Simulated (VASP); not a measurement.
# A VASP study of FeGe (PBE + U): structure first, properties next, part 2 of 5

How well does PBE + U reproduce what experiment finds for FeGe? The cell is relaxed first, and properties follow on it. The start is a cell from a database of measured crystal structures.

VASP 6.6.1; PBE, DFT+U (Fe d 5 eV), spin-polarised from a ferromagnetic start; plane waves and PAW (Fe, Ge_d).

So far: Set-up; Full relaxation (PBE + U).

The database entry behind the starting cell differs from later determinations by our own check (about 0.2 % short), so it need not match the best structure at ambient conditions.

## 2. Full relaxation (PBE + U) (continued)

Parts of OUTCAR (step 2):

```text
ion  position               nearest neighbor table
   1  0.135  0.135  0.135-   5 2.38   8 2.44   7 2.44   6 2.44   7 2.64   8 2.64   6 2.64   2 2.87
                             4 2.87   2 2.87   4 2.87   3 2.87   3 2.87
   2  0.365  0.865  0.635-   6 2.38   7 2.44   5 2.44   8 2.44   7 2.64   8 2.64   5 2.64   1 2.87
                             3 2.87   1 2.87   3 2.87   4 2.87   4 2.87
   3  0.635  0.365  0.865-   7 2.38   6 2.44   5 2.44   8 2.44   8 2.64   6 2.64   5 2.64   4 2.87
                             2 2.87   2 2.87   4 2.87   1 2.87   1 2.87
   4  0.865  0.635  0.365-   8 2.38   5 2.44   7 2.44   6 2.44   6 2.64   5 2.64   7 2.64   3 2.87
                             1 2.87   1 2.87   3 2.87   2 2.87   2 2.87
   5  0.842  0.842  0.842-   1 2.38   4 2.44   3 2.44   2 2.44   3 2.64   4 2.64   2 2.64   6 2.90
                             7 2.90   8 2.90   6 2.90   8 2.90   7 2.90
   6  0.658  0.158  0.342-   2 2.38   3 2.44   1 2.44   4 2.44   3 2.64   4 2.64   1 2.64   8 2.90
                             5 2.90   5 2.90   7 2.90   7 2.90   8 2.90
   7  0.342  0.658  0.158-   3 2.38   2 2.44   1 2.44   4 2.44   4 2.64   2 2.64   1 2.64   8 2.90
                             5 2.90   8 2.90   6 2.90   6 2.90   5 2.90
   8  0.158  0.342  0.658-   4 2.38   1 2.44   3 2.44   2 2.44   2 2.64   1 2.64   3 2.64   7 2.90
                             5 2.90   7 2.90   5 2.90   6 2.90   6 2.90

  LATTYP: Found a simple cubic cell.
 ALAT       =     4.6890000000

 Subroutine GETGRP returns: Found 12 space group operations
 (whereof  3 operations were pure point group operations)

The static configuration has the point symmetry C_3 .
 The point group associated with its full space group is T   .

 Found     11 irreducible k-points:

   k-points           NKPTS =     11   k-points in BZ     NKDIM =     11   number of bands    NBANDS=     65

   dimension x,y,z NGX =    32 NGY =   32 NGZ =   32
   dimension x,y,z NGXF=    64 NGYF=   64 NGZF=   64

   ENCUT  =  410.0 eV  30.13 Ry    5.49 a.u.   7.74  7.74  7.74*2*pi/ulx,y,z

   NELECT =      88.0000    total number of electrons

 k-points in reciprocal lattice and weights: Automatic mesh
   0.00000000  0.00000000  0.00000000       0.008
   0.20000000  0.00000000  0.00000000       0.048
   0.40000000  0.00000000  0.00000000       0.048
   0.20000000  0.20000000  0.00000000       0.096
   0.40000000  0.20000000  0.00000000       0.096
  -0.20000000  0.40000000  0.00000000       0.096
   0.40000000  0.40000000  0.00000000       0.096
   0.20000000  0.20000000  0.20000000       0.064
   0.40000000  0.20000000  0.20000000       0.192
   0.40000000  0.40000000  0.20000000       0.192
   0.40000000  0.40000000  0.40000000       0.064

atom =   1  type =  1  l = 2

 onsite density matrix

spin component  1

  0.9417 -0.0076  0.0006 -0.0076 -0.0001
 -0.0076  0.9417 -0.0002 -0.0076  0.0005
  0.0006 -0.0002  0.9464 -0.0003 -0.0000
 -0.0076 -0.0076 -0.0003  0.9417 -0.0005
 -0.0001  0.0005 -0.0000 -0.0005  0.9464

spin component  2

  0.4160  0.1975  0.0104  0.1975  0.0272
  0.1975  0.4160 -0.0287  0.1975 -0.0046
  0.0104 -0.0287  0.1095  0.0183  0.0000
  0.1975  0.1975  0.0183  0.4160 -0.0226
  0.0272 -0.0046  0.0000 -0.0226  0.1095

 occupancies and eigenvectors

  o =  0.0989  v =  0.0000  0.0000  0.0000  0.0000  0.0000 -0.2166  0.0337 -0.0120  0.1830  0.9583      0.0000  0.0000  0.0000  0.0000  0.0000  0.0000  0.0000  0.0000  0.0000  0.0000
  o =  0.0989  v =  0.0000  0.0000  0.0000  0.0000  0.0000 -0.0862  0.2307  0.9583 -0.1445  0.0120      0.0000  0.0000  0.0000  0.0000  0.0000  0.0000  0.0000  0.0000  0.0000  0.0000
  o =  0.2291  v =  0.0000  0.0000  0.0000  0.0000  0.0000 -0.5956 -0.1418  0.0951  0.7373 -0.2693      0.0000  0.0000  0.0000  0.0000  0.0000  0.0000  0.0000  0.0000  0.0000  0.0000
  o =  0.2291  v =  0.0000  0.0000  0.0000  0.0000  0.0000  0.5076 -0.7695  0.2693  0.2620  0.0951      0.0000  0.0000  0.0000  0.0000  0.0000  0.0000  0.0000  0.0000  0.0000  0.0000
  o =  0.8110  v =  0.0000  0.0000  0.0000  0.0000  0.0000  0.5774  0.5774  0.0000  0.5774  0.0000      0.0000  0.0000  0.0000  0.0000  0.0000  0.0000  0.0000  0.0000  0.0000  0.0000
  o =  0.9266  v =  0.5774  0.5774  0.0000  0.5774  0.0000  0.0000  0.0000  0.0000  0.0000  0.0000      0.0000  0.0000  0.0000  0.0000  0.0000  0.0000  0.0000  0.0000  0.0000  0.0000
  o =  0.9462  v =  0.1872 -0.0643 -0.9698 -0.1230 -0.0719  0.0000  0.0000  0.0000  0.0000  0.0000      0.0000  0.0000  0.0000  0.0000  0.0000  0.0000  0.0000  0.0000  0.0000  0.0000
  o =  0.9462  v =  0.0339 -0.1791 -0.0719  0.1452  0.9698  0.0000  0.0000  0.0000  0.0000  0.0000      0.0000  0.0000  0.0000  0.0000  0.0000  0.0000  0.0000  0.0000  0.0000  0.0000
  o =  0.9494  v = -0.3218  0.7895 -0.0716 -0.4677  0.2218  0.0000  0.0000  0.0000  0.0000  0.0000      0.0000  0.0000  0.0000  0.0000  0.0000  0.0000  0.0000  0.0000  0.0000  0.0000
  o =  0.9494  v =  0.7259 -0.0843  0.2218 -0.6416  0.0716  0.0000  0.0000  0.0000  0.0000  0.0000      0.0000  0.0000  0.0000  0.0000  0.0000  0.0000  0.0000  0.0000  0.0000  0.0000

atom =   2  type =  1  l = 2

 onsite density matrix

spin component  1

  0.9417  0.0076  0.0006  0.0076 -0.0001
  0.0076  0.9417  0.0002 -0.0076 -0.0005
  0.0006  0.0002  0.9464  0.0003  0.0000
  0.0076 -0.0076  0.0003  0.9417  0.0005
 -0.0001 -0.0005  0.0000  0.0005  0.9464

spin component  2

  0.4160 -0.1975  0.0104 -0.1975  0.0272
 -0.1975  0.4160  0.0287  0.1975  0.0046
  0.0104  0.0287  0.1095 -0.0183 -0.0000
 -0.1975  0.1975 -0.0183  0.4160  0.0226
  0.0272  0.0046 -0.0000  0.0226  0.1095

 occupancies and eigenvectors

  o =  0.0989  v =  0.0000  0.0000  0.0000  0.0000  0.0000 -0.2328 -0.1050  0.2920 -0.1278  0.9128      0.0000  0.0000  0.0000  0.0000  0.0000  0.0000  0.0000  0.0000  0.0000  0.0000
  o =  0.0989  v =  0.0000  0.0000  0.0000  0.0000  0.0000  0.0132  0.2082 -0.9128 -0.1950  0.2920      0.0000  0.0000  0.0000  0.0000  0.0000  0.0000  0.0000  0.0000  0.0000  0.0000
  o =  0.2291  v =  0.0000  0.0000  0.0000  0.0000  0.0000 -0.2580 -0.7688 -0.2854  0.5108  0.0086      0.0000  0.0000  0.0000  0.0000  0.0000  0.0000  0.0000  0.0000  0.0000  0.0000
  o =  0.2291  v =  0.0000  0.0000  0.0000  0.0000  0.0000  0.7387  0.1459  0.0086  0.5928  0.2854      0.0000  0.0000  0.0000  0.0000  0.0000  0.0000  0.0000  0.0000  0.0000  0.0000
  o =  0.8110  v =  0.0000  0.0000  0.0000  0.0000  0.0000  0.5774 -0.5774  0.0000 -0.5774  0.0000      0.0000  0.0000  0.0000  0.0000  0.0000  0.0000  0.0000  0.0000  0.0000  0.0000
[...]
0.0076  0.0076 -0.0003  0.9417 -0.0005
  0.0001 -0.0005 -0.0000 -0.0005  0.9464

spin component  2

  0.4160  0.1975 -0.0104 -0.1975 -0.0272
  0.1975  0.4160  0.0287 -0.1975  0.0046
 -0.0104  0.0287  0.1095  0.0183  0.0000
 -0.1975 -0.1975  0.0183  0.4160 -0.0226
 -0.0272  0.0046  0.0000 -0.0226  0.1095

 occupancies and eigenvectors

  o =  0.0989  v =  0.0000  0.0000  0.0000  0.0000  0.0000 -0.2160  0.0320  0.0187 -0.1840 -0.9582      0.0000  0.0000  0.0000  0.0000  0.0000  0.0000  0.0000  0.0000  0.0000  0.0000
  o =  0.0989  v =  0.0000  0.0000  0.0000  0.0000  0.0000  0.0877 -0.2310  0.9582 -0.1432  0.0187      0.0000  0.0000  0.0000  0.0000  0.0000  0.0000  0.0000  0.0000  0.0000  0.0000
  o =  0.2291  v =  0.0000  0.0000  0.0000  0.0000  0.0000  0.5048  0.2654  0.1378  0.7702 -0.2501      0.0000  0.0000  0.0000  0.0000  0.0000  0.0000  0.0000  0.0000  0.0000  0.0000
  o =  0.2291  v =  0.0000  0.0000  0.0000  0.0000  0.0000 -0.5979  0.7361  0.2501  0.1382  0.1378      0.0000  0.0000  0.0000  0.0000  0.0000  0.0000  0.0000  0.0000  0.0000  0.0000
  o =  0.8110  v =  0.0000  0.0000  0.0000  0.0000  0.0000  0.5774  0.5774 -0.0000 -0.5774 -0.0000      0.0000  0.0000  0.0000  0.0000  0.0000  0.0000  0.0000  0.0000  0.0000  0.0000
  o =  0.9266  v =  0.5774  0.5774 -0.0000 -0.5774 -0.0000  0.0000  0.0000  0.0000  0.0000  0.0000      0.0000  0.0000  0.0000  0.0000  0.0000  0.0000  0.0000  0.0000  0.0000  0.0000
  o =  0.9462  v =  0.1866 -0.0612  0.9685  0.1254  0.0882  0.0000  0.0000  0.0000  0.0000  0.0000      0.0000  0.0000  0.0000  0.0000  0.0000  0.0000  0.0000  0.0000  0.0000  0.0000
  o =  0.9462  v =  0.0370 -0.1801  0.0882 -0.1431 -0.9685  0.0000  0.0000  0.0000  0.0000  0.0000      0.0000  0.0000  0.0000  0.0000  0.0000  0.0000  0.0000  0.0000  0.0000  0.0000
  o =  0.9494  v = -0.0173  0.6961 -0.0194  0.6788 -0.2322  0.0000  0.0000  0.0000  0.0000  0.0000      0.0000  0.0000  0.0000  0.0000  0.0000  0.0000  0.0000  0.0000  0.0000  0.0000
  o =  0.9494  v =  0.7938 -0.3819 -0.2322  0.4119  0.0194  0.0000  0.0000  0.0000  0.0000  0.0000      0.0000  0.0000  0.0000  0.0000  0.0000  0.0000  0.0000  0.0000  0.0000  0.0000

 average (electrostatic) potential at core
       1 -43.6295       2 -43.6295       3 -43.6295       4 -43.6295       5 -72.7205
       6 -72.7205       7 -72.7205       8 -72.7205

 E-fermi :   6.3676

 spin component 1
 k-point     1 :       0.0000    0.0000    0.0000
  band No.  band energies     occupation
    ...
     46       2.9405      1.00000
     47       2.9405      1.00000
     48       6.0887      1.00000
     49       6.0887      1.00000
     50       6.0887      1.00000
     51       7.2729      0.00000
     52       7.2729      0.00000
     53       7.8305      0.00000
     54       7.8305      0.00000
     55       7.8305      0.00000
    ...

 k-point     2 :       0.2000    0.0000    0.0000
  band No.  band energies     occupation
    ...
     47       4.6661      1.00000
     48       4.9241      1.00000
     49       5.4149      1.00000
     50       6.0080      1.00000
     51       6.1597      1.00000
     52       7.6799      0.00000
     53       8.1323      0.00000
     54       8.1885      0.00000
     55       8.5127      0.00000
     56       9.9283      0.00000
    ...

 k-point     3 :       0.4000    0.0000    0.0000
  band No.  band energies     occupation
    ...
     46       2.8795      1.00000
     47       4.2695      1.00000
     48       4.7100      1.00000
     49       4.8806      1.00000
     50       5.2338      1.00000
     51       6.9122      0.00000
     52       8.2519      0.00000
     53       8.6352      0.00000
     54       8.7463      0.00000
     55       8.8801      0.00000
    ...

 k-point     4 :       0.2000    0.2000    0.0000
  band No.  band energies     occupation
    ...
     47       4.1607      1.00000
     48       4.9713      1.00000
     49       5.1030      1.00000
     50       6.2944      0.98076
     51       6.3426      0.75988
     52       6.8510      0.00000
     53       8.1504      0.00000
     54       8.3629      0.00000
     55       9.1672      0.00000
     56       9.5696      0.00000
    ...

 k-point     5 :       0.4000    0.2000    0.0000
  band No.  band energies     occupation
    ...
     46       3.2600      1.00000
     47       4.0632      1.00000
     48       4.3316      1.00000
     49       5.8824      1.00000
     50       6.1462      1.00000
     51       6.3965      0.20662
     52       7.2053      0.00000
     53       8.0143      0.00000
     54       8.1574      0.00000
     55       8.5457      0.00000
    ...

 k-point     6 :      -0.2000    0.4000    0.0000
  band No.  band energies     occupation
    ...
     46       3.1135      1.00000
     47       4.2971      1.00000
     48       4.6843      1.00000
     49       5.5666      1.00000
     50       6.0790      1.00000
     51       6.7902      0.00000
     52       6.9946      0.00000
     53       7.7831      0.00000
     54       7.9612      0.00000
     55       9.0003      0.00000
    ...

  Total       -0.0581332     -0.0581332     -0.0581332     -0.0000000      0.0000000     -0.0000000
  in kB       -0.7349550     -0.7349550     -0.7349550     -0.0000000      0.0000000     -0.0000000
  external PRESSURE =      -0.7349550 kB  Pullay stress =       0.0000000 kB

  energy-cutoff  :      410.00
  volume of cell :      126.73
      direct lattice vectors                 reciprocal lattice vectors
     5.022939065 -0.000000000  0.000000000     0.199086628 -0.000000000  0.000000000
     0.000000000  5.022939065  0.000000000     0.000000000  0.199086628 -0.000000000
    -0.000000000  0.000000000  5.022939065    -0.000000000 -0.000000000  0.199086628

 POSITION                                       TOTAL-FORCE (eV/Angst)
 -----------------------------------------------------------------------------------
      0.69748      0.69748      0.69748         0.003754      0.003754      0.003754
      1.81399      4.32546      3.20895        -0.003754     -0.003754      0.003754
      3.20895      1.81399      4.32546         0.003754     -0.003754     -0.003754
      4.32546      3.20895      1.81399        -0.003754      0.003754     -0.003754
      4.26531      4.26531      4.26531         0.002530      0.002530      0.002530
      3.26910      0.75763      1.75384        -0.002530     -0.002530      0.002530
      1.75384      3.26910      0.75763         0.002530     -0.002530     -0.002530
      0.75763      1.75384      3.26910        -0.002530      0.002530     -0.002530
 -----------------------------------------------------------------------------------
    total drift:                               -0.000003     -0.000004      0.000000

  FREE ENERGIE OF THE ION-ELECTRON SYSTEM (eV)
  ---------------------------------------------------
  free  energy   TOTEN  =       -36.1171731827 eV

  energy  without entropy=      -36.1081217278  energy(sigma->0) =      -36.11264746

 reached required accuracy - stopping structural energy minimisation

 total charge
# of ion       s       p       d       tot
------------------------------------------
    1        0.361   0.377   6.163   6.901
    2        0.361   0.377   6.163   6.901
    3        0.361   0.377   6.163   6.901
    4        0.361   0.377   6.163   6.901
    5        1.193   1.089  10.035  12.318
    6        1.193   1.089  10.035  12.318
    7        1.193   1.089  10.035  12.318
    8        1.193   1.089  10.035  12.318
--------------------------------------------------
tot          6.218   5.864  64.793  76.876

 magnetization (x)
# of ion       s       p       d       tot
------------------------------------------
    1        0.020  -0.013   3.248   3.256
    2        0.020  -0.013   3.248   3.256
    3        0.020  -0.013   3.248   3.256
    4        0.020  -0.013   3.248   3.256
    5        0.028  -0.099  -0.013  -0.085
    6        0.028  -0.099  -0.013  -0.085
    7        0.028  -0.099  -0.013  -0.085
    8        0.028  -0.099  -0.013  -0.085
--------------------------------------------------
tot          0.195  -0.448  12.937  12.684

[... 6 further parts left out ...]
```

CONTCAR:

```
FeGe
   1.00000000000000
     5.0229390652499202   -0.0000000000000000    0.0000000000000000
     0.0000000000000001    5.0229390652499202    0.0000000000000000
    -0.0000000000000000    0.0000000000000000    5.0229390652499202
  Fe              Ge
     4     4
Direct
     0.1388583818918119    0.1388583818918119    0.1388583818918119
     0.3611416181081882    0.8611416181081881    0.6388583818918119
     0.6388583818918119    0.3611416181081882    0.8611416181081881
     0.8611416181081881    0.6388583818918119    0.3611416181081882
     0.8491661319624332    0.8491661319624332    0.8491661319624332
     0.6508338680375668    0.1508338680375666    0.3491661319624333
     0.3491661319624333    0.6508338680375668    0.1508338680375666
     0.1508338680375666    0.3491661319624333    0.6508338680375668
```

The magnetic state follows from one typed start and may not be the lowest. The k-mesh is coarse for a metal. A U on the itinerant d states of such a compound is hard to justify; it moves the bands at the Fermi level and favours large moments. After so large a change of volume the plane waves of the start cell no longer fit, so the final stress carries a basis-set error. The run keeps the 12 symmetry operations of its start, so it cannot find a distortion of lower symmetry.

Relaxation path:

```csv
step,energy less that of the first step (eV),largest force (eV/Å),pressure (GPa),volume (Å³)
1,0.0000,0.4732,16.49,103.10
2,-0.8439,0.1949,0.27,124.18
3,-0.8427,0.1738,-0.56,126.63
4,-0.8451,0.1830,-0.16,125.28
5,-0.8450,0.1880,0.03,124.81
6,-0.8526,0.1346,0.06,124.71
7,-0.8607,0.0480,0.15,124.53
8,-0.8617,0.0335,0.23,124.45
9,-0.8627,0.0263,0.09,125.07
10,-0.8635,0.0250,0.06,125.88
11,-0.8637,0.0205,-0.22,127.52
12,-0.8640,0.0247,-0.01,126.64
13,-0.8640,0.0226,-0.13,127.09
14,-0.8641,0.0245,-0.04,126.87
15,-0.8641,0.0227,-0.04,126.96
16,-0.8640,0.0227,-0.14,127.03
17,-0.8643,0.0087,0.10,126.38
18,-0.8643,0.0129,0.11,126.60
19,-0.8643,0.0144,-0.05,126.69
20,-0.8643,0.0128,0.07,126.63
21,-0.8643,0.0143,0.02,126.64
22,-0.8644,0.0065,-0.07,126.73
```

```csv
"conventional cell, symmetrised",before,after,change
a (Å),4.689,5.023,+7.1 %
b (Å),4.689,5.023,+7.1 %
c (Å),4.689,5.023,+7.1 %
volume (Å³/atom),12.89,15.84,+22.9 %
```

The atoms that moved most (Å, as changes of fractional coordinates times the final cell):

```csv
atom,dx,dy,dz,length
Ge5,0.036,0.036,0.036,0.062
Ge6,-0.036,-0.036,0.036,0.062
Ge7,0.036,-0.036,-0.036,0.062
Ge8,-0.036,0.036,-0.036,0.062
Fe1,0.019,0.019,0.019,0.034
Fe2,-0.019,-0.019,0.019,0.034
Fe3,0.019,-0.019,-0.019,0.034
Fe4,-0.019,0.019,-0.019,0.034
```

Final coordinates:

```xyz
8
Lattice="5.0229 0.0000 0.0000 0.0000 5.0229 0.0000 0.0000 0.0000 5.0229" Properties=species:S:1:pos:R:3 pbc="T T T"
Fe    0.6975    0.6975    0.6975
Fe    1.8140    4.3255    3.2089
Fe    3.2089    1.8140    4.3255
Fe    4.3255    3.2089    1.8140
Ge    4.2653    4.2653    4.2653
Ge    3.2691    0.7576    1.7538
Ge    1.7538    3.2691    0.7576
Ge    0.7576    1.7538    3.2691
```

Numbers from this step:

| Item | Value |
| --- | --- |
| electrons | 88 |
| bands | 65 |
| irreducible k points | 11 |
| symmetry operations | 12 |
| free energy (TOTEN) | -36.12 eV |
| energy at zero smearing | -36.11 eV |
| Fermi energy | 6.368 eV |
| pressure | -0.07350 GPa |
| moment of the cell, from the last line of the log | 12.09 μB |
| metallic | yes |
| SCF cycles over all ionic steps | 243 |

Spin moment in the PAW sphere by atom:

```csv
atom,spin moment in the PAW sphere (μB)
Fe1,3.26
Fe2,3.26
Fe3,3.26
Fe4,3.26
Ge5,-0.09
Ge6,-0.09
Ge7,-0.09
Ge8,-0.09
```

It ends with a largest force of 0.007 eV/Å and a pressure of -0.07 GPa. The volume lies +22.9 % from that of the database's start. That is far more than a functional's usual error.

What the underlying runs cost (VASP, cell relaxation, PBE+U, spin-polarised, FeGe, 8 atoms, k-mesh 5×5×5, cutoff 410 eV): 2 runs, 5.9 to 60 min each, on 4 MPI ranks of Intel Xeon Platinum 8488C (Sapphire Rapids), shared host.

(Part 2 of 5 ends here.)

[Lines on the potential files, build, host, timing and source positions are cut from VASP's logs without a mark.]

[Logs are printed without paths, hosts, clocks, repeated set-up lines and the standing remarks that a program may print on its own settings, such as how far it seeks lower states.]

[Hosts, paths, dates, database ids (printed as entryN), source tags and the programs' standing remarks are cut or masked in the printed files.]

[A measured line is paired with the nearest computed mode of its activity, which favours agreement.]

[In band tables of VASP the shares of atoms and orbitals are scaled to a sum of 1 inside the atoms' spheres.]
